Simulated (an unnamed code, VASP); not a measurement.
# ZnInGaO4 in two plane-wave programs, part 2 of 2

One calculation is typed for both programs; each brings its own data sets. How far apart do they land? The cell is taken from a series of runs on this material, whose earlier steps may have relaxed, scaled, displaced or heated it; both programs get it as it stands.

VASP 6.6.1 and the unnamed code.

So far: Set-up; the unnamed code: single point, HSE06.

## Step 3: VASP: single point, HSE06

Level of this step: HSE06; plane waves and PAW (Zn, In_d, Ga_d, O) (VASP).

The same cell, functional and mesh now go to VASP, with its own data sets.

Lines of VASP's logs that name or quote its potential files are left out.

The run reads the wave functions of an earlier VASP run, which isn't shown here.

Input file INCAR:

```
SYSTEM = ZnInGaO4
PREC = Accurate
ENCUT = 520
EDIFF = 1E-06
NELM = 100
ISMEAR = 0
SIGMA = 0.01
LREAL = .FALSE.
ALGO = Normal
LHFCALC = .TRUE.
AEXX = 0.25
GGA = PE
HFSCREEN = 0.208
LASPH = .TRUE.
NBANDS = 38
PRECFOCK = Fast
LORBIT = 11
LWAVE = .FALSE.
LCHARG = .FALSE.
KPAR = 8
ISIF = 2
```

Input file POSCAR:

```
ZnInGaO4
1.0
    1.6803268679      0.9701371695      8.5391373528
   -1.6803268679      0.9701371695      8.5391373528
    0.0000000000     -1.9402743390      8.5391373528
Zn In Ga O
1 1 1 4
Direct
    0.2181923905      0.2181923905      0.2181923905
    0.0028484767      0.0028484767      0.0028484767
    0.7871480685      0.7871480685      0.7871480685
    0.2953846607      0.2953846607      0.2953846607
    0.7109860110      0.7109860110      0.7109860110
    0.1213076704      0.1213076704      0.1213076704
    0.8641337223      0.8641337223      0.8641337223
```

Input file KPOINTS:

```
Automatic mesh
0
Gamma
4 4 4
0 0 0
```

Potentials, in the order of the species: Zn, In_d, Ga_d and O (PBE family, release 64).

Launch:

```sh
$ mpirun -np 8 vasp_std
```

Numbers of over 12 decimals in the logs are rounded to 6 here.

Log:

```text
[banner, memory and clock lines left out]
running    8 mpi-ranks, on    1 nodes
 distrk:  each k-point on    1 cores,    8 groups
 distr:  one band on    1 cores,    1 groups

 POSCAR found type information on POSCAR ZnInGaO
 POSCAR found :  4 types and       7 ions
|                                                                             |
|           W    W    AA    RRRRR   N    N  II  N    N   GGGG   !!!           |
|           W    W   A  A   R    R  NN   N  II  NN   N  G    G  !!!           |
|           W    W  A    A  R    R  N N  N  II  N N  N  G       !!!           |
|           W WW W  AAAAAA  RRRRR   N  N N  II  N  N N  G  GGG   !            |
|           WW  WW  A    A  R   R   N   NN  II  N   NN  G    G                |
|           W    W  A    A  R    R  N    N  II  N    N   GGGG   !!!           |
|                                                                             |
|     For optimal performance we recommend to set                             |
|       NCORE = 2 up to number-of-cores-per-socket                            |
|     NCORE specifies how many cores store one orbital (NPAR=cpu/NCORE).      |
|     This setting can greatly improve the performance of VASP for DFT.       |
|     The default, NCORE=1 might be grossly inefficient on modern             |
|     multi-core architectures or massively parallel machines. Do your        |
|     Unfortunately you need to use the default for GW and RPA                |
|     calculations (for HF NCORE is supported but not extensively tested      |
|     yet).                                                                   |
|                                                                             |

 LDA part: xc-table for (Slater+PW92), standard interpolation
 found WAVECAR, reading the header
 POSCAR, INCAR and KPOINTS ok, starting setup
 FFT: planning ... GRIDC
 FFT: planning ... GRID_SOFT
 FFT: planning ... GRID
 reading WAVECAR
 the WAVECAR file was read successfully
 initial charge from wavefunction
 entering main loop
       N       E                     dE             d eps       ncg     rms          rms(c)
DAV:   1    -0.476791495319E+02   -0.47679E+02   -0.18056E+00  1360   0.391E+01    0.216E+00
DAV:   2    -0.476994781986E+02   -0.20329E-01   -0.59071E-01  1216   0.102E+01    0.334E+00
DAV:   3    -0.476995067466E+02   -0.28548E-04   -0.61259E-02  1520   0.287E+00    0.334E+00
DAV:   4    -0.476983325967E+02    0.11741E-02   -0.73067E-03  1192   0.735E-01    0.198E+00
DAV:   5    -0.476977811063E+02    0.55149E-03   -0.82585E-04  1336   0.258E-01    0.124E+00
DAV:   6    -0.476975802517E+02    0.20085E-03   -0.10643E-04  1268   0.100E-01    0.770E-01
DAV:   7    -0.476975172690E+02    0.62983E-04   -0.46852E-05  1328   0.619E-02    0.477E-01
DAV:   8    -0.476974991092E+02    0.18160E-04   -0.14613E-05  1272   0.331E-02    0.292E-01
DAV:   9    -0.476974933194E+02    0.57898E-05   -0.39870E-06  1116   0.183E-02    0.176E-01
DAV:  10    -0.476974916415E+02    0.16779E-05   -0.16225E-06   742   0.112E-02    0.106E-01
DAV:  11    -0.476974911708E+02    0.47070E-06   -0.67351E-07   638   0.805E-03
   1 F= -.47697491E+02 E0= -.47697491E+02  d E =-.462219E-37
```

Parts of OUTCAR (step 3):

```text
ion  position               nearest neighbor table
   1  0.218  0.218  0.218-   4 1.98   7 2.01   7 2.01   7 2.01   6 2.48
   2  0.003  0.003  0.003-   4 2.20   4 2.20   4 2.20   5 2.21   5 2.21   5 2.21
   3  0.787  0.787  0.787-   6 1.94   6 1.94   6 1.94   5 1.95   7 1.97
   4  0.295  0.295  0.295-   1 1.98   2 2.20   2 2.20   2 2.20
   5  0.711  0.711  0.711-   3 1.95   2 2.21   2 2.21   2 2.21
   6  0.121  0.121  0.121-   3 1.94   3 1.94   3 1.94   1 2.48
   7  0.864  0.864  0.864-   3 1.97   1 2.01   1 2.01   1 2.01

  LATTYP: Found a trigonal (rhomboedric) cell.
 ALAT       =     8.7567991436
 COS(alpha) =     0.9263577986

 Subroutine GETGRP returns: Found  6 space group operations
 (whereof  6 operations were pure point group operations)

The static configuration has the point symmetry C_3v.

 Found     13 irreducible k-points:

   k-points           NKPTS =     13   k-points in BZ     NKDIM =     64   number of bands    NBANDS=     38

   dimension x,y,z NGX =    70 NGY =   70 NGZ =   70
   dimension x,y,z NGXF=   140 NGYF=  140 NGZF=  140

   ENCUT  =  520.0 eV  38.22 Ry    6.18 a.u.  16.28 16.28 16.28*2*pi/ulx,y,z

   NELECT =      62.0000    total number of electrons

 k-points in reciprocal lattice and weights: Automatic mesh
   0.00000000  0.00000000  0.00000000       0.016
   0.25000000 -0.00000000 -0.00000000       0.094
   0.50000000 -0.00000000 -0.00000000       0.047
   0.25000000  0.25000000 -0.00000000       0.094
   0.50000000  0.25000000 -0.00000000       0.188
  -0.25000000  0.25000000  0.00000000       0.094
   0.50000000  0.50000000 -0.00000000       0.047
   0.25000000  0.25000000  0.25000000       0.031
   0.50000000  0.25000000  0.25000000       0.094
  -0.25000000  0.25000000  0.25000000       0.094
   0.50000000  0.50000000  0.25000000       0.094
  -0.25000000  0.50000000  0.25000000       0.094
   0.50000000  0.50000000  0.50000000       0.016

  exchange ACFDT corr.  =         0.00000000  see jH, gK, PRB 81, 115126

 average (electrostatic) potential at core
       1 -25.1296       2 -89.2613       3 -58.0235       4 -63.7953       5 -63.9321
       6 -64.2982       7 -63.7137

 E-fermi :   2.5669

 k-point     1 :       0.0000    0.0000    0.0000
  band No.  band energies     occupation
    ...
     27       1.8015      2.00000
     28       1.8015      2.00000
     29       2.0637      2.00000
     30       2.4782      2.00000
     31       2.4782      2.00000
     32       5.3586      0.00000
     33       8.6561      0.00000
     34       9.4053      0.00000
     35      10.0641      0.00000
     36      14.5815      0.00000
    ...

 k-point     2 :       0.2500   -0.0000   -0.0000
  band No.  band energies     occupation
    ...
     27       1.1896      2.00000
     28       1.7427      2.00000
     29       1.7746      2.00000
     30       2.0915      2.00000
     31       2.1422      2.00000
     32       8.0208      0.00000
     33       9.4273      0.00000
     34      10.3476      0.00000
     35      11.7933      0.00000
     36      13.1789      0.00000
    ...

 k-point     3 :       0.5000   -0.0000   -0.0000
  band No.  band energies     occupation
    ...
     27       0.2536      2.00000
     28       1.3620      2.00000
     29       1.5401      2.00000
     30       2.0903      2.00000
     31       2.3199      2.00000
     32       9.5639      0.00000
     33      10.3558      0.00000
     34      11.0244      0.00000
     35      11.5460      0.00000
     36      13.1271      0.00000
    ...

  Total       -2.2715642     -2.2715642     -0.7104143      0.0000000      0.0000000      0.0000000
  in kB      -43.5756061    -43.5756061    -13.6279364      0.0000000      0.0000000      0.0000000
  external PRESSURE =     -33.5930496 kB  Pullay stress =       0.0000000 kB

  energy-cutoff  :      520.00
  volume of cell :       83.52
      direct lattice vectors                 reciprocal lattice vectors
     1.680326868  0.970137169  8.539137353     0.297561153  0.171797012  0.039035949
    -1.680326868  0.970137169  8.539137353    -0.297561153  0.171797012  0.039035949
     0.000000000 -1.940274339  8.539137353     0.000000000 -0.343594023  0.039035949

 POSITION                                       TOTAL-FORCE (eV/Angst)
 -----------------------------------------------------------------------------------
      0.00000      0.00000      5.58952         0.000000     -0.000000     -0.035024
      0.00000      0.00000      0.07297         0.000000      0.000000     -0.000821
      0.00000      0.00000     20.16470         0.000000      0.000000      0.011241
      0.00000      0.00000      7.56699         0.000000      0.000000      0.266785
      0.00000      0.00000     18.21362         0.000000      0.000000     -0.026685
      0.00000      0.00000      3.10759         0.000000      0.000000      0.002624
      0.00000      0.00000     22.13687         0.000000      0.000000     -0.218121
 -----------------------------------------------------------------------------------
    total drift:                                0.000007     -0.000007      0.000302

  FREE ENERGIE OF THE ION-ELECTRON SYSTEM (eV)
  ---------------------------------------------------
  free  energy   TOTEN  =       -47.6974911708 eV

  energy  without entropy=      -47.6974911708  energy(sigma->0) =      -47.69749117

 total charge
# of ion       s       p       d       tot
------------------------------------------
    1        0.400   0.444   9.933  10.777
    2        0.611   0.611  10.066  11.288
    3        0.642   0.730  10.251  11.624
    4        1.560   3.479   0.000   5.039
    5        1.564   3.499   0.000   5.063
    6        1.556   3.535   0.000   5.091
    7        1.554   3.501   0.000   5.055
--------------------------------------------------
tot          7.887  15.799  30.250  53.936

[... 3 further parts left out ...]
```

The PAW data sets were made with PBE, which is usual practice but a small mismatch for other functionals.

## Step 4: Differences

Known differences besides the potentials themselves: exact exchange at q = 0 is treated differently, which shows on coarse meshes; VASP keeps PBE cores, the unnamed code makes them for the functional; fixed occupations in the unnamed code, narrow Gaussian smearing in VASP; the cutoff is 420 eV in the unnamed code and 520 eV in VASP; VASP takes a coarser grid for exact exchange (PRECFOCK = Fast). Total energies have different zeros and are not compared.

Both answers:

| quantity | unnamed code | VASP | difference |
| --- | --- | --- | --- |
| gap on the k mesh (eV) | 2.913 | 2.880 | +0.032 |

A gap on the mesh is an upper bound, since the band edges may lie between its points.

## Step 5: Outcome

```json
{
 "difference in gap on the k mesh (single point, HSE06)": "0.032 eV"
}
```

**Reading.** The difference in gap on the k mesh is 0.032 eV (single point, HSE06), within the 0.08 eV picked in this series as the mark of a large difference. How closely two codes agree says nothing of how well the functional describes the real material.

[Lines on the potential files, build, host, timing and source positions are cut from VASP's logs without a mark.]

[Logs are printed without paths, hosts, clocks, repeated set-up lines and the standing remarks that a program may print on its own settings, such as how far it seeks lower states.]

[Hosts, paths, dates, database ids (printed as entryN), source tags and the programs' standing remarks are cut or masked in the printed files.]

[VASP runs that did not converge can be left out without a line of their own.]
